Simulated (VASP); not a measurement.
# BiClO (P4/nmm) in VASP: single point with PBEsol

Aim: the single point of BiClO with PBEsol.

Program: VASP 6.6.1. These are calculated values, not measurements. Logs are shortened: lines on timing, memory, paths and dates and some standing lists are left out, and cuts for length are marked.

## (1) The cell of the first run

Symmetry: P4/nmm, No. 129, tetragonal system. Conventional cell: a = 3.890 Å, b = 3.890 Å, c = 7.370 Å, α = 90.00°, β = 90.00°, γ = 90.00°. Within 3.1 Å of Bi (site symmetry 4mm) lie 4 O at 2.32 Å and 4 Cl at 3.05 Å. Cl (site symmetry 4mm) has 6 Bi at 3.05 to 3.84 Å and 4 O at 3.23 Å and 8 Cl at 3.53 to 3.89 Å within 4.0 Å. Within 3.1 Å of O (site symmetry -4m2) lie 4 Bi at 2.32 Å and 4 O at 2.75 Å.

## (2) Single point, PBEsol

The input, INCAR:

```
SYSTEM = BiClO
  PREC = Accurate
  ENCUT = 700
  EDIFF = 1E-6
  ISMEAR = 0
  SIGMA = 0.1
  LREAL = Auto
  LASPH = .TRUE.
  NELM = 120
  ALGO = Normal
  ISIF = 2
  LWAVE = .FALSE.
  LCHARG = .FALSE.
  GGA = PS
  ISYM = -1
  NBANDS = 99
  GGA_COMPAT = .FALSE.
```

The input, KPOINTS:

```
explicit points
4
Reciprocal
  0.25000000   0.25000000   0.25000000 2
  0.25000000   0.25000000   0.75000000 2
  0.25000000   0.75000000   0.25000000 2
  0.25000000   0.75000000   0.75000000 2
```

The input, POSCAR:

```
BiClO
1.0
   -3.8900000000      3.8900000000      0.0000000000
    0.0000000000      0.0000000000     -7.3700000000
   -3.8900000000     -7.7800000000      0.0000000000
Bi Cl O
6 6 6
Direct
    0.5000000000      0.8290000000      0.5000000000
    0.8333333333      0.8290000000      0.1666666667
    0.1666666667      0.8290000000      0.8333333333
    0.0000000000      0.1710000000      0.5000000000
    0.3333333333      0.1710000000      0.1666666667
    0.6666666667      0.1710000000      0.8333333333
    0.5000000000      0.3500000000      0.5000000000
    0.8333333333      0.3500000000      0.1666666667
    0.1666666667      0.3500000000      0.8333333333
    0.0000000000      0.6500000000      0.5000000000
    0.3333333333      0.6500000000      0.1666666667
    0.6666666667      0.6500000000      0.8333333333
    0.3333333333      0.0000000000      0.6666666667
    0.6666666667      0.0000000000      0.3333333333
    0.0000000000      0.0000000000      0.0000000000
    0.1666666667      0.0000000000      0.3333333333
    0.5000000000      0.0000000000      0.0000000000
    0.8333333333      0.0000000000      0.6666666667
```

Potentials or basis: VASP PAW PBE potentials, release 64 (Bi_d, Cl, O).

Launch:

```console
$ cat potpaw_PBE.64/Bi_d/POTCAR potpaw_PBE.64/Cl/POTCAR potpaw_PBE.64/O/POTCAR > POTCAR
$ mpirun -np 1 vasp_std > vasp.out
```

OUTCAR:

```text
SYSTEM = BiClO
   PREC = Accurate
   ENCUT = 700
   EDIFF = 1E-6
   ISMEAR = 0
   LREAL = Auto
   LASPH = .TRUE.
   NELM = 120
   ISIF = 2
   GGA = PS
   ISYM = -1

 ion  position               nearest neighbor table
   1  0.500  0.829  0.500-  16 2.32  18 2.32  13 2.32  14 2.32  11 3.05  12 3.05  10 3.05  10 3.05
                             5 3.73   6 3.73   4 3.73   4 3.73   2 3.89   3 3.89   3 3.89   2 3.89
   2  0.833  0.829  0.167-  14 2.32  16 2.32  17 2.32  15 2.32  10 3.05  11 3.05  11 3.05  12 3.05
                             4 3.73   5 3.73   5 3.73   6 3.73   1 3.89   1 3.89   3 3.89   3 3.89
   3  0.167  0.829  0.833-  13 2.32  17 2.32  18 2.32  15 2.32  10 3.05  12 3.05  12 3.05  11 3.05
                             4 3.73   6 3.73   6 3.73   5 3.73   1 3.89   2 3.89   1 3.89   2 3.89
   4  0.000  0.171  0.500-  13 2.32  14 2.32  16 2.32  18 2.32   8 3.05   9 3.05   7 3.05   7 3.05
                             2 3.73   3 3.73   1 3.73   1 3.73   6 3.89   5 3.89   5 3.89   6 3.89
   5  0.333  0.171  0.167-  16 2.32  15 2.32  14 2.32  17 2.32   7 3.05   8 3.05   8 3.05   9 3.05
                             1 3.73   2 3.73   2 3.73   3 3.73   4 3.89   6 3.89   4 3.89   6 3.89
   6  0.667  0.171  0.833-  18 2.32  15 2.32  13 2.32  17 2.32   7 3.05   9 3.05   9 3.05   8 3.05
                             1 3.73   3 3.73   3 3.73   2 3.73   4 3.89   4 3.89   5 3.89   5 3.89
   7  0.500  0.350  0.500-   5 3.05   6 3.05   4 3.05   4 3.05
   8  0.833  0.350  0.167-   4 3.05   5 3.05   5 3.05   6 3.05
   9  0.167  0.350  0.833-   4 3.05   6 3.05   6 3.05   5 3.05
  10  0.000  0.650  0.500-   2 3.05   3 3.05   1 3.05   1 3.05
  11  0.333  0.650  0.167-   1 3.05   2 3.05   2 3.05   3 3.05
  12  0.667  0.650  0.833-   1 3.05   3 3.05   3 3.05   2 3.05
  13  0.333  0.000  0.667-   3 2.32   4 2.32   6 2.32   1 2.32
  14  0.667  0.000  0.333-   2 2.32   4 2.32   5 2.32   1 2.32
  15  0.000  0.000  0.000-   5 2.32   6 2.32   2 2.32   3 2.32
  16  0.167  0.000  0.333-   5 2.32   2 2.32   1 2.32   4 2.32
  17  0.500  0.000  0.000-   2 2.32   3 2.32   5 2.32   6 2.32
  18  0.833  0.000  0.667-   6 2.32   3 2.32   1 2.32   4 2.32

IMPORTANT INFORMATION: All symmetrisations will be switched off!
NOSYMM: (Re-)initialisation of all symmetry stuff for point group C_1.

----------------------------------------------------------------------------------------

                                     Primitive cell

  volume of cell :     334.5707

  direct lattice vectors                    reciprocal lattice vectors
    -3.890000000  3.890000000  0.000000000    -0.171379606  0.085689803  0.000000000
     0.000000000  0.000000000 -7.370000000     0.000000000  0.000000000 -0.135685210
    -3.890000000 -7.780000000  0.000000000    -0.085689803 -0.085689803  0.000000000

  length of vectors
     5.501290758  7.370000000  8.698304432     0.191608224  0.135685210  0.121183681

  position of ions in fractional coordinates (direct lattice)
     0.500000000  0.829000000  0.500000000
     0.833333333  0.829000000  0.166666667
     0.166666667  0.829000000  0.833333333
[... 86 lines left out ...]
   IALGO  =     38    algorithm
   IMIX   =      4    mixing-type and parameters
     AMIX     =   0.40;   BMIX     =  1.00
     AMIX_MAG =   1.60;   BMIX_MAG =  1.00
  volume/ion in A,a.u.               =      18.59       125.43
  Fermi-wavevector in a.u.,A,eV,Ry     =   1.301214  2.458937 23.036799  1.693157
  Thomas-Fermi vector in A             =   2.432362
   LORBIT       =      0    0 simple, 1 ext, 2 COOP (PROOUT), +10 PAW based schemes
   GGA     = PS    functional components
   LHFCALC =     F    Hartree Fock is set to
   AEXX    =    0.0000 exact exchange contribution
   IVDW    =     0    specifies the selected vdW correction
   LEPSILON=     F    determine dielectric tensor
   LRPA    =     F    only Hartree local field effects (RPA)
 non-spin polarized calculation
 Gauss-broadening in eV      SIGMA  =   0.10
  energy-cutoff  :      700.00
  volume of cell :      334.57
 maximum number of plane-waves:     14063
 NGX is ok and might be reduce to    48
   NGX = 23   NGY = 31   NGZ = 37

 number of electron     167.9999998 magnetization

 Free energy of the ion-electron system (eV)
  ---------------------------------------------------
  ext. energy  EPLUGINS =         0.00000000
  ---------------------------------------------------
  free energy    TOTEN  =       -92.90518902 eV

  energy without entropy =      -92.90518902  energy(sigma->0) =      -92.90518902

 E-fermi :   4.9566     XC(G=0): -10.5214

 val. band max:        4.4429899638   @ k =   0.2500   0.7500   0.2500
 cond. band min:       8.2832268193   @ k =   0.2500   0.2500   0.7500
 fundamental gap:      3.8402368555
 Fermi energy:         4.9565648630

 k-point     1 :       0.2500    0.2500    0.2500
  band No.  band energies     occupation
      1     -17.2029      2.00000
      2     -17.2019      2.00000
      3     -17.1906      2.00000
      4     -17.1786      2.00000
      5     -17.0844      2.00000
      6     -17.0357      2.00000
[... 385 lines left out ...]
     95      10.2410      0.00000
     96      10.2413      0.00000
 [bands above 96 left out]

------------------------ aborting loop because EDIFF is reached ----------------------------------------

  FORCE on cell =-STRESS in cart. coord.  units (eV):
  Direction    XX          YY          ZZ          XY          YZ          ZX
  --------------------------------------------------------------------------------------
  -------------------------------------------------------------------------------------
  Total       -1.7791328     -1.7659555     -0.8181278      1.0252284     -0.0000485      0.0000079
  in kB       -8.5198315     -8.4567288     -3.9178136      4.9095678     -0.0002323      0.0000379
  external PRESSURE =      -6.9647913 kB  Pullay stress =       0.0000000 kB

 VOLUME and BASIS-vectors are now :
 -----------------------------------------------------------------------------
  energy-cutoff  :      700.00
  volume of cell :      334.57
      direct lattice vectors                 reciprocal lattice vectors
    -3.890000000  3.890000000  0.000000000    -0.171379606  0.085689803  0.000000000
     0.000000000  0.000000000 -7.370000000     0.000000000  0.000000000 -0.135685210
    -3.890000000 -7.780000000  0.000000000    -0.085689803 -0.085689803  0.000000000

 POSITION                                       TOTAL-FORCE (eV/Angst)
 -----------------------------------------------------------------------------------
     -3.89000     -1.94500     -6.10973        -0.000064      0.000047      0.074872
     -3.89000      1.94500     -6.10973         0.003204      0.005138      0.070840
     -3.89000     -5.83500     -6.10973        -0.003139     -0.005155      0.070970
     -1.94500     -3.89000     -1.26027         0.000063     -0.000060     -0.074817
     -1.94500     -0.00000     -1.26027         0.003077      0.005229     -0.070931
     -5.83500     -3.89000     -1.26027        -0.003126     -0.005173     -0.070946
[... 10 lines left out ...]
     -1.94500      1.94500      0.00000         0.000010      0.000006      0.001086
     -5.83500     -1.94500      0.00000        -0.000261      0.000668      0.000604
 -----------------------------------------------------------------------------------
    total drift:                                0.000034      0.000028     -0.000108

  FREE ENERGIE OF THE ION-ELECTRON SYSTEM (eV)
  ---------------------------------------------------
  free  energy   TOTEN  =       -92.9051890225 eV

  energy  without entropy=      -92.9051890225  energy(sigma->0) =      -92.90518902
```

Run time: 3.7 min. Hardware: 1 thread of Intel Xeon Platinum 8488C (Sapphire Rapids), shared host; peak memory 0.59 GiB.

Results:

| Property | Result |
| --- | --- |
| Free energy | -92.9052 eV |
| Pressure | -0.7 GPa |
| Largest force | 0.091 eV/Å |
| Band gap on the k mesh | 3.84 eV |

Forces in eV/Å, atoms in the order of the input:
```
Bi   0.000  0.000  0.075
Bi   0.003  0.005  0.071
Bi  -0.003 -0.005  0.071
Bi   0.000  0.000 -0.075
Bi   0.003  0.005 -0.071
Bi  -0.003 -0.005 -0.071
Cl   0.000  0.000  0.091
Cl   0.000 -0.001  0.087
Cl   0.000  0.001  0.087
Cl   0.000  0.000 -0.091
Cl   0.000 -0.001 -0.087
Cl   0.000  0.001 -0.087
O    0.000  0.001 -0.001
O    0.000 -0.001 -0.001
O    0.000  0.000 -0.001
O    0.000 -0.001  0.001
O    0.000  0.000  0.001
O    0.000  0.001  0.001
```

Levels at points of the mesh, in eV from the valence-band top:
| k point | band 81 | band 82 | band 83 | band 84 | band 85 | band 86 | band 87 | band 88 |
| --- | --- | --- | --- | --- | --- | --- | --- | --- |
| (0.25, 0.25, 0.25) | -0.33 | -0.17 | -0.07 | 0.00 | 4.09 | 4.40 | 4.43 | 4.48 |

Caveat: the PAW data sets were made with another functional, which shifts forces and pressure a little; spin-orbit coupling is left out, which moves the levels of the heavy elements; a shifted mesh leaves out Γ, where band edges can lie. A k mesh can miss the band edges.
